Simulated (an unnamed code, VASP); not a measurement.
# Cross-check of NiHO2 (NiHO2 monolayer) between VASP and the unnamed code, part 2 of 3

One calculation is typed for both programs; each brings its own data sets. How far apart do they land? The cell is taken from a series of runs on this material, whose earlier steps may have relaxed, scaled, displaced or heated it; both programs get it as it stands.

VASP 6.6.1 and the unnamed code.

So far: The structure; the unnamed code: single point, PBEsol, DFT+U, pair 1.

### Step 3. VASP: single point, PBEsol, DFT+U, pair 1

Level of this step: PBEsol, DFT+U (Ni d 5.4 eV), spin-polarised from a ferrimagnetic start; plane waves and PAW (Ni, O, H) (VASP).

The same cell, functional, mesh and smearing now go to VASP, with its own data sets.

Lines of VASP's logs that name or quote its potential files are left out.

INCAR reads:

```
SYSTEM = NiHO2
PREC = Accurate
ENCUT = 520
EDIFF = 1E-06
NELM = 200
ISMEAR = -1
SIGMA = 0.05
LREAL = .FALSE.
ALGO = Normal
GGA = PS
NBANDS = 54
ISPIN = 2
MAGMOM = 1.33 1.33 1.33 -0.39 -0.39 -0.39 0.02 0.02 0.02 0 0 0
LDAU = .TRUE.
LDAUTYPE = 2
LDAUL = 2 -1 -1
LDAUU = 5.4 0 0
LDAUJ = 0 0 0
LDAUPRINT = 1
LASPH = .TRUE.
LMAXMIX = 4
LORBIT = 11
LWAVE = .FALSE.
LCHARG = .FALSE.
ISIF = 2
GGA_COMPAT = .FALSE.
KPAR = 2
```

POSCAR reads:

```
NiHO2
1.0
    2.9785591380      0.0000002890      0.0000000000
   -4.4678394570      7.7385232080      0.0000000000
    0.0000000000      0.0000000000     17.9903920000
Ni O H
3 6 3
Direct
    0.6666670000      0.1111110000      0.4720140000
    0.6666670000      0.4444443333      0.4720140000
    0.6666670000      0.7777776667      0.4720140000
    0.0000003335      0.3333332223      0.4168890000
    0.0000003335      0.6666665557      0.4168890000
    0.0000003335      0.9999998890      0.4168890000
    0.3333336665      0.2222221110      0.5284540000
    0.3333336665      0.5555554443      0.5284540000
    0.3333336665      0.8888887777      0.5284540000
    0.3333336665      0.2222221110      0.5831110000
    0.3333336665      0.5555554443      0.5831110000
    0.3333336665      0.8888887777      0.5831110000
```

KPOINTS reads:

```
Automatic mesh
0
Gamma
15 5 1
0 0 0
```

PAW data sets: Ni, O and H (PBE family, release 64).

Started as:

```bash
$ mpirun -np 2 vasp_std
```

Numbers of over 12 decimals in the logs are rounded to 6 here.

The log of the run:

```text
[banner, memory and clock lines left out]
running    2 mpi-ranks, on    1 nodes
 distrk:  each k-point on    1 cores,    2 groups
 distr:  one band on    1 cores,    1 groups

 POSCAR found type information on POSCAR NiO H
 POSCAR found :  3 types and      12 ions
|                                                                             |
|               ----> ADVICE to this user running VASP <----                  |
|                                                                             |
|     You enforced a specific xc type in the INCAR file but a different       |
|     [... a line on the potential file left out ...]
|     I HOPE YOU KNOW WHAT YOU ARE DOING!                                     |
|                                                                             |

 LDA part: xc-table for (Slater+PW92), standard interpolation
 POSCAR, INCAR and KPOINTS ok, starting setup
 FFT: planning ... GRIDC
 FFT: planning ... GRID_SOFT
 FFT: planning ... GRID
 WAVECAR not read
 entering main loop
       N       E                     dE             d eps       ncg     rms          rms(c)
DAV:   1     0.630168707633E+03    0.63017E+03   -0.28077E+04  5192   0.108E+03
DAV:   2     0.506847347005E+02   -0.57948E+03   -0.53077E+03  6224   0.281E+02
DAV:   3    -0.670385859507E+02   -0.11772E+03   -0.11391E+03  6154   0.140E+02
DAV:   4    -0.708854281451E+02   -0.38468E+01   -0.38263E+01  6108   0.303E+01
DAV:   5    -0.709553999758E+02   -0.69972E-01   -0.69920E-01  6256   0.422E+00    0.479E+01
DAV:   6    -0.597990448562E+02    0.11156E+02   -0.14092E+02  7146   0.158E+02    0.699E+01
DAV:   7    -0.550421389717E+02    0.47569E+01   -0.39180E+01  6930   0.784E+01    0.233E+01
DAV:   8    -0.586912394835E+02   -0.36491E+01   -0.12878E+01  7294   0.338E+01    0.120E+01
DAV:   9    -0.594697059207E+02   -0.77847E+00   -0.37288E+00  6108   0.109E+01    0.750E+00
DAV:  10    -0.590525314495E+02    0.41717E+00   -0.80349E-01  6510   0.584E+00    0.329E+00
DAV:  11    -0.596268327614E+02   -0.57430E+00   -0.51991E-01  6392   0.553E+00    0.171E+00
DAV:  12    -0.598664020367E+02   -0.23957E+00   -0.20453E-01  5800   0.270E+00    0.765E-01
DAV:  13    -0.599778362437E+02   -0.11143E+00   -0.22170E-02  6438   0.168E+00    0.535E-01
DAV:  14    -0.602168360403E+02   -0.23900E+00   -0.33105E-02  6166   0.107E+00    0.251E-01
[...]
DAV:  25    -0.603627212985E+02   -0.13828E-03   -0.44011E-06  5090   0.102E-02    0.305E-03
DAV:  26    -0.603627656217E+02   -0.44323E-04   -0.10207E-06  4354   0.408E-03    0.186E-03
DAV:  27    -0.603628118202E+02   -0.46199E-04   -0.14581E-06  4464   0.482E-03    0.100E-03
DAV:  28    -0.603628365018E+02   -0.24682E-04   -0.77409E-07  4216   0.372E-03    0.732E-04
DAV:  29    -0.603628396986E+02   -0.31968E-05   -0.64414E-08  4406   0.146E-03    0.448E-04
DAV:  30    -0.603628463804E+02   -0.66818E-05   -0.13778E-07  3986   0.131E-03    0.399E-04
DAV:  31    -0.603628490795E+02   -0.26991E-05   -0.62570E-08  4088   0.113E-03    0.286E-04
DAV:  32    -0.603628496992E+02   -0.61970E-06   -0.13212E-08  4248   0.619E-04
   1 F= -.60362850E+02 E0= -.60340089E+02  d E =-.455207E-01  mag=     3.0000
```

Parts of OUTCAR (step 3):

```text
ion  position               nearest neighbor table
   1  0.667  0.111  0.472-   6 1.99   6 1.99   4 1.99   7 2.00   7 2.00   9 2.00   2 2.98   3 2.98
                             2 2.98   3 2.98
   2  0.667  0.444  0.472-   4 1.99   4 1.99   5 1.99   8 2.00   8 2.00   7 2.00   1 2.98   1 2.98
                             3 2.98   3 2.98
   3  0.667  0.778  0.472-   5 1.99   5 1.99   6 1.99   9 2.00   9 2.00   8 2.00   1 2.98   1 2.98
                             2 2.98   2 2.98
   4  0.000  0.333  0.417-   2 1.99   2 1.99   1 1.99
   5  0.000  0.667  0.417-   3 1.99   3 1.99   2 1.99
   6  0.000  1.000  0.417-   1 1.99   1 1.99   3 1.99
   7  0.333  0.222  0.528-  10 0.98   1 2.00   1 2.00   2 2.00
   8  0.333  0.556  0.528-  11 0.98   2 2.00   2 2.00   3 2.00
   9  0.333  0.889  0.528-  12 0.98   3 2.00   3 2.00   1 2.00
  10  0.333  0.222  0.583-   7 0.98
  11  0.333  0.556  0.583-   8 0.98
  12  0.333  0.889  0.583-   9 0.98

  LATTYP: Found a base centered orthorhombic cell.
 ALAT       =     2.9785591380
 B/A-ratio  =     5.1961524233
 C/A-ratio  =     6.0399646831

 Subroutine GETGRP returns: Found  2 space group operations
 (whereof  2 operations were pure point group operations)

The static configuration has the point symmetry C_1h.

 Found     24 irreducible k-points:

   k-points           NKPTS =     24   k-points in BZ     NKDIM =     24   number of bands    NBANDS=     54

   dimension x,y,z NGX =    24 NGY =   70 NGZ =  140
   dimension x,y,z NGXF=    48 NGYF=  140 NGZF=  280

   ENCUT  =  520.0 eV  38.22 Ry    6.18 a.u.   5.54 16.61 33.45*2*pi/ulx,y,z

   NELECT =      69.0000    total number of electrons

 k-points in reciprocal lattice and weights: Automatic mesh
   0.00000000  0.00000000  0.00000000       0.013
   0.06666667  0.00000000  0.00000000       0.053
   0.13333333  0.00000000  0.00000000       0.053
   0.20000000  0.00000000  0.00000000       0.053
   0.26666667  0.00000000  0.00000000       0.053
   0.33333333  0.00000000  0.00000000       0.027
   0.40000000  0.00000000  0.00000000       0.053
   0.46666667 -0.00000000  0.00000000       0.053
   0.00000000  0.20000000  0.00000000       0.027
[...]
0.40000000  0.40000000  0.00000000       0.027
  -0.26666667  0.40000000  0.00000000       0.027

atom =   1  type =  1  l = 2

 onsite density matrix

spin component  1

  0.9671 -0.0000 -0.0000 -0.0124  0.0000
 -0.0000  0.9597  0.0000  0.0000 -0.0124
 -0.0000  0.0000  0.9789  0.0000  0.0000
 -0.0124  0.0000  0.0000  0.9597  0.0000
  0.0000 -0.0124  0.0000  0.0000  0.9671

spin component  2

  0.7209 -0.0000 -0.0000 -0.3520 -0.0000
 -0.0000  0.5085 -0.0000  0.0000 -0.3520
 -0.0000 -0.0000  0.9791  0.0000 -0.0000
 -0.3520  0.0000  0.0000  0.5085  0.0000
 -0.0000 -0.3520 -0.0000  0.0000  0.7209

 occupancies and eigenvectors

  o =  0.2470  v =  0.0000  0.0000  0.0000  0.0000  0.0000 -0.5963  0.0000  0.0000 -0.8027  0.0000      0.0000  0.0000  0.0000  0.0000  0.0000  0.0000  0.0000  0.0000  0.0000  0.0000
  o =  0.2470  v =  0.0000  0.0000  0.0000  0.0000  0.0000  0.0000  0.8027  0.0000  0.0000  0.5963      0.0000  0.0000  0.0000  0.0000  0.0000  0.0000  0.0000  0.0000  0.0000  0.0000
  o =  0.9504  v = -0.5983  0.0001 -0.0000 -0.8013  0.0000  0.0000  0.0000  0.0000  0.0000  0.0000      0.0000  0.0000  0.0000  0.0000  0.0000  0.0000  0.0000  0.0000  0.0000  0.0000
  o =  0.9504  v = -0.0000 -0.8013  0.0000 -0.0001 -0.5983  0.0000  0.0000  0.0000  0.0000  0.0000      0.0000  0.0000  0.0000  0.0000  0.0000  0.0000  0.0000  0.0000  0.0000  0.0000
  o =  0.9764  v =  0.0003  0.5983 -0.0000 -0.0002 -0.8013  0.0000  0.0000  0.0000  0.0000  0.0000      0.0000  0.0000  0.0000  0.0000  0.0000  0.0000  0.0000  0.0000  0.0000  0.0000
  o =  0.9764  v =  0.8013 -0.0002  0.0000 -0.5983  0.0003  0.0000  0.0000  0.0000  0.0000  0.0000      0.0000  0.0000  0.0000  0.0000  0.0000  0.0000  0.0000  0.0000  0.0000  0.0000
  o =  0.9789  v = -0.0000  0.0000  1.0000  0.0000  0.0000  0.0000  0.0000  0.0000  0.0000  0.0000      0.0000  0.0000  0.0000  0.0000  0.0000  0.0000  0.0000  0.0000  0.0000  0.0000
  o =  0.9791  v =  0.0000  0.0000  0.0000  0.0000  0.0000 -0.0000  0.0000 -1.0000  0.0000  0.0000      0.0000  0.0000  0.0000  0.0000  0.0000  0.0000  0.0000  0.0000  0.0000  0.0000
[...]
o =  0.9791  v =  0.0000  0.0000  0.0000  0.0000  0.0000 -0.0000  0.0000 -1.0000  0.0000  0.0000      0.0000  0.0000  0.0000  0.0000  0.0000  0.0000  0.0000  0.0000  0.0000  0.0000
  o =  0.9823  v =  0.0000  0.0000  0.0000  0.0000  0.0000  0.0003  0.5963 -0.0000 -0.0002 -0.8027      0.0000  0.0000  0.0000  0.0000  0.0000  0.0000  0.0000  0.0000  0.0000  0.0000
  o =  0.9823  v =  0.0000  0.0000  0.0000  0.0000  0.0000  0.8027 -0.0002 -0.0000 -0.5963  0.0003      0.0000  0.0000  0.0000  0.0000  0.0000  0.0000  0.0000  0.0000  0.0000  0.0000

 average (electrostatic) potential at core
       1 -94.2068       2 -94.2068       3 -94.2068       4 -77.5767       5 -77.5767
       6 -77.5767       7 -79.0865       8 -79.0865       9 -79.0865      10 -42.8964
      11 -42.8964      12 -42.8964

 E-fermi :  -3.2138

 spin component 1
 k-point     1 :       0.0000    0.0000    0.0000
  band No.  band energies     occupation
    ...
     31      -4.9529      1.00000
     32      -4.9529      1.00000
     33      -4.2184      1.00000
     34      -3.4620      0.99307
     35      -3.4620      0.99307
     36      -2.7949      0.00023
     37      -2.7949      0.00023
     38      -2.5282      0.00000
     39      -2.5282      0.00000
     40      -1.4772      0.00000
    ...

 k-point     2 :       0.0667    0.0000    0.0000
  band No.  band energies     occupation
    ...
     31      -4.9617      1.00000
     32      -4.7229      1.00000
     33      -4.1461      1.00000
     34      -3.4853      0.99564
     35      -3.4109      0.98095
     36      -2.8890      0.00151
     37      -2.8686      0.00100
     38      -2.6797      0.00002
     39      -2.5547      0.00000
     40      -1.3672      0.00000
    ...

 k-point     3 :       0.1333    0.0000    0.0000
  band No.  band energies     occupation
    ...
     31      -5.0009      1.00000
     32      -4.4627      1.00000
     33      -4.0442      1.00000
     34      -3.4585      0.99257
     35      -3.3889      0.97075
     36      -3.0821      0.06697
     37      -3.0711      0.05450
     38      -3.0325      0.02595
     39      -2.6219      0.00001
     40      -1.0594      0.00000
    ...

 k-point     4 :       0.2000    0.0000    0.0000
  band No.  band energies     occupation
    ...
     32      -4.4627      1.00000
     33      -4.0905      1.00000
     34      -3.5179      0.99772
     35      -3.4722      0.99434
     36      -3.4585      0.99257
     37      -3.1750      0.31524
     38      -3.0325      0.02595
     39      -2.7003      0.00003
     40      -0.5925      0.00000
     41       0.2811      0.00000
    ...

 k-point     5 :       0.2667    0.0000    0.0000
  band No.  band energies     occupation
    ...
     32      -4.7229      1.00000
     33      -4.5160      1.00000
     34      -3.6913      0.99993
     35      -3.5388      0.99850
     36      -3.4853      0.99564
     37      -3.1760      0.31954
     38      -2.8686      0.00100
     39      -2.7615      0.00012
     40       0.0142      0.00000
     41       0.4361      0.00000
    ...

 k-point     6 :       0.3333    0.0000    0.0000
  band No.  band energies     occupation
    ...
     32      -5.0167      1.00000
     33      -5.0167      1.00000
     34      -3.7572      0.99998
     35      -3.4620      0.99307
     36      -3.4620      0.99307
     37      -3.1731      0.30700
     38      -2.7949      0.00023
     39      -2.7949      0.00023
     40       0.7550      0.00000
     41       0.7550      0.00000
    ...

  Total       -4.8266151     -4.8270385     -4.5234221     -0.0000000     -0.0001057      0.0000000
  in kB      -18.6486880    -18.6503240    -17.4772351     -0.0000000     -0.0004084      0.0000000
  external PRESSURE =     -18.2587490 kB  Pullay stress =       0.0000000 kB

  energy-cutoff  :      520.00
  volume of cell :      414.67
      direct lattice vectors                 reciprocal lattice vectors
     2.978559138  0.000000289  0.000000000     0.335732781  0.193835455  0.000000000
    -4.467839457  7.738523208  0.000000000    -0.000000013  0.129223615  0.000000000
     0.000000000  0.000000000 17.990392000     0.000000000  0.000000000  0.055585226

 POSITION                                       TOTAL-FORCE (eV/Angst)
 -----------------------------------------------------------------------------------
      1.48928      0.85984      8.49172         0.000000     -0.000008     -1.188527
      0.00000      3.43934      8.49172         0.000000     -0.000008     -1.188527
     -1.48928      6.01885      8.49172         0.000000     -0.000008     -1.188527
     -1.48928      2.57951      7.50000        -0.000000      0.000003      1.097502
     -2.97856      5.15901      7.50000        -0.000000      0.000003      1.097502
     -4.46784      7.73852      7.50000        -0.000000      0.000003      1.097502
      0.00000      1.71967      9.50709         0.000000     -0.000003      0.464961
     -1.48928      4.29918      9.50709         0.000000     -0.000003      0.464961
     -2.97856      6.87869      9.50709         0.000000     -0.000003      0.464961
      0.00000      1.71967     10.49040        -0.000000      0.000008     -0.373936
     -1.48928      4.29918     10.49040        -0.000000      0.000008     -0.373936
     -2.97856      6.87869     10.49040        -0.000000      0.000008     -0.373936
 -----------------------------------------------------------------------------------
    total drift:                               -0.010549     -0.000103     -0.001213

  FREE ENERGIE OF THE ION-ELECTRON SYSTEM (eV)
  ---------------------------------------------------
  free  energy   TOTEN  =       -60.3628496992 eV

  energy  without entropy=      -60.3173290454  energy(sigma->0) =      -60.34008937

 total charge
# of ion       s       p       d       tot
------------------------------------------
    1        0.401   0.539   8.240   9.180
    2        0.401   0.539   8.240   9.180
    3        0.401   0.539   8.240   9.180
    4        1.583   3.244   0.000   4.827
    5        1.583   3.244   0.000   4.827
    6        1.583   3.244   0.000   4.827
    7        1.559   3.533   0.000   5.091
    8        1.559   3.533   0.000   5.091
    9        1.559   3.533   0.000   5.091
   10        0.613   0.112   0.000   0.725
   11        0.613   0.112   0.000   0.725
   12        0.613   0.112   0.000   0.725
--------------------------------------------------
tot         12.468  22.281  24.721  59.470

 magnetization (x)
# of ion       s       p       d       tot
------------------------------------------
    1        0.012   0.004   1.394   1.410
    2        0.012   0.004   1.394   1.410
    3        0.012   0.004   1.394   1.410
    4        0.002  -0.388   0.000  -0.387
    5        0.002  -0.388   0.000  -0.387
    6        0.002  -0.388   0.000  -0.387
    7        0.017   0.012   0.000   0.029
    8        0.017   0.012   0.000   0.029
    9        0.017   0.012   0.000   0.029
   10        0.005   0.000   0.000   0.005
   11        0.005   0.000   0.000   0.005
   12        0.005   0.000   0.000   0.005
--------------------------------------------------
tot          0.105  -1.115   4.182   3.172

[... 6 further parts left out ...]
```

The magnetic state follows from one typed start and may not be the lowest.

### Step 4. Side by side

Known differences besides the potentials themselves: VASP starts from the moments at which the unnamed code ended; U acts on the PAW sphere in VASP and on atomic orbitals in the unnamed code, so only states and trends compare; the data sets hold 93 valence electrons in the unnamed code (on its default PAW (the set named soft_2) files) and 69 in VASP; the cutoff is 420 eV in the unnamed code and 520 eV in VASP; the unnamed code makes its cores anew for this functional, VASP keeps those of its PBE data sets; site moments are counted in spheres of each program's own size. Total energies have different zeros and are not compared.

Compared:

```tsv
quantity	unnamed code	VASP	difference
total moment (μB)	3.00	3.00	0.00
moment on Ni1 (μB)	1.33	1.41	-0.08
moment on Ni2 (μB)	1.33	1.41	-0.08
moment on Ni3 (μB)	1.33	1.41	-0.08
moment on O4 (μB)	-0.39	-0.39	0.00
moment on O5 (μB)	-0.39	-0.39	0.00
moment on O6 (μB)	-0.39	-0.39	0.00
```

Where the cell holds vacuum, a pressure given here is an average over it and none of the material.

### Step 5. The unnamed code: single point, PBEsol, DFT+U, pair 2

With cell and atoms fixed, the geometry can't cause a difference; cores, projectors, grids and the points listed under the comparison can.

The cell is taken from a series of runs on this material, whose earlier steps may have relaxed, scaled, displaced or heated it; both programs get it as it stands.

input.yaml reads:

```yaml
crystal:
  lattice:
    - [2.978559138, 2.89e-07, 0.0]
    - [-4.467839457, 7.738523208, 0.0]
    - [0.0, 0.0, 17.990392]
  atoms:
    - { symbol: Ni, position: [0.666667, 0.111111, 0.472014], spin: 2.0 }
    - { symbol: Ni, position: [0.666667, 0.444444333, 0.472014], spin: 2.0 }
    - { symbol: Ni, position: [0.666667, 0.777777667, 0.472014], spin: -2.0 }
    - { symbol: O, position: [3.33e-07, 0.333333222, 0.416889] }
    - { symbol: O, position: [3.33e-07, 0.666666556, 0.416889] }
    - { symbol: O, position: [3.33e-07, 0.999999889, 0.416889] }
    - { symbol: O, position: [0.333333667, 0.222222111, 0.528454] }
    - { symbol: O, position: [0.333333667, 0.555555444, 0.528454] }
    - { symbol: O, position: [0.333333667, 0.888888778, 0.528454] }
    - { symbol: H, position: [0.333333667, 0.222222111, 0.583111] }
    - { symbol: H, position: [0.333333667, 0.555555444, 0.583111] }
    - { symbol: H, position: [0.333333667, 0.888888778, 0.583111] }
magnetization:
  spin_polarized: true
kpoints:
  mp_grid: { grid: [15, 5, 1] }
hamiltonian:
  xc: pbesol
  hubbard:
    sites:
      - { species: Ni, l: d, u_eff: 5.4 }
      - { site: 0, l: d, u_eff: 5.4, starting_ns: [{ spin: up, occupation_matrix: ni1_major }, { spin: down, occupation_matrix: ni1_minor }] }
      - { site: 1, l: d, u_eff: 5.4, starting_ns: [{ spin: up, occupation_matrix: ni1_major }, { spin: down, occupation_matrix: ni1_minor }] }
      - { site: 2, l: d, u_eff: 5.4, starting_ns: [{ spin: up, occupation_matrix: ni1_minor }, { spin: down, occupation_matrix: ni1_major }] }
    projectors: ortho-atomic
    occupation_matrices:
      ni1_major:
        matrix:
          - [0.995, 0.0, 0.0, 0.0, 0.0]
          - [0.0, 0.947, 0.0, 0.0, 0.036]
          - [0.0, 0.0, 0.947, 0.036, 0.0]
          - [0.0, 0.0, 0.036, 0.963, 0.0]
          - [0.0, 0.036, 0.0, 0.0, 0.963]
      ni1_minor:
        matrix:
          - [0.996, 0.0, 0.0, 0.0, 0.0]
          - [0.0, 0.522, 0.0, 0.0, 0.361]
          - [0.0, 0.0, 0.522, 0.361, 0.0]
          - [0.0, 0.0, 0.361, 0.721, 0.0]
          - [0.0, 0.361, 0.0, 0.0, 0.721]
scf:
  occupations: { method: fermi_dirac, width: 0.05 }
output:
  eigenvalues: true
```

Started as:

```bash
$ dft run input.yaml --threads 4 --pin off --max-ram 8192MiB --backend cpu --events-out ev --progress --plain --runs-dir out
```

The log of the run:

```text
[...]
Crystal: 12 atoms, lattice volume = 414.672 Å³
Basis set: ecut = 420 eV, 8005 PW (Γ)
Bands: 62, of which v1, the nominal top of the filled ones, is band 47 counted from 1 (46 counted from 0)
Symmetry: 2 space group operations
[...]
k-points: 24 of 75 (time reversal used)
[...]
Starting moments: Σ|m| = 6 μB on 3 of 12 sites
[...]
k-point 1 ↑: bands = [... 43 lower, -3.1291, -2.9739, -2.3501, -1.8131, -1.6263, -1.4501, -0.2969, 0.7504, ... 11 higher]
  k-point 2 ↑: bands = [... 43 lower, -3.0585, -2.8805, -2.2738, -2.0213, -1.5905, -1.4934, -0.0221, 0.4060, ... 11 higher]
  k-point 23 ↓: bands = [... 43 lower, -3.5853, -3.3669, -2.2063, -2.0571, 0.4145, 0.5191, 0.6641, 0.7258, ... 11 higher]
Occupation matrices written to <dir>
[key lines of the parts left out:]
SCF converged after 44 iterations
Magnetization: 0.6312 μB (46.8156 up, 46.1844 down)
Free energy (F): -20813.080958 eV
Fermi energy:    -2.087667 eV
```

It took 90 s on 4 threads of Arm Neoverse V1, shared host; peak memory 1.5 GiB.

(Part 2 of 3 ends here.)

[Lines on the potential files, build, host, timing and source positions are cut from VASP's logs without a mark.]

[Logs are printed without paths, hosts, clocks, repeated set-up lines and the standing remarks that a program may print on its own settings, such as how far it seeks lower states.]

[Hosts, paths, dates, database ids (printed as entryN), source tags and the programs' standing remarks are cut or masked in the printed files.]

[VASP runs that did not converge can be left out without a line of their own.]
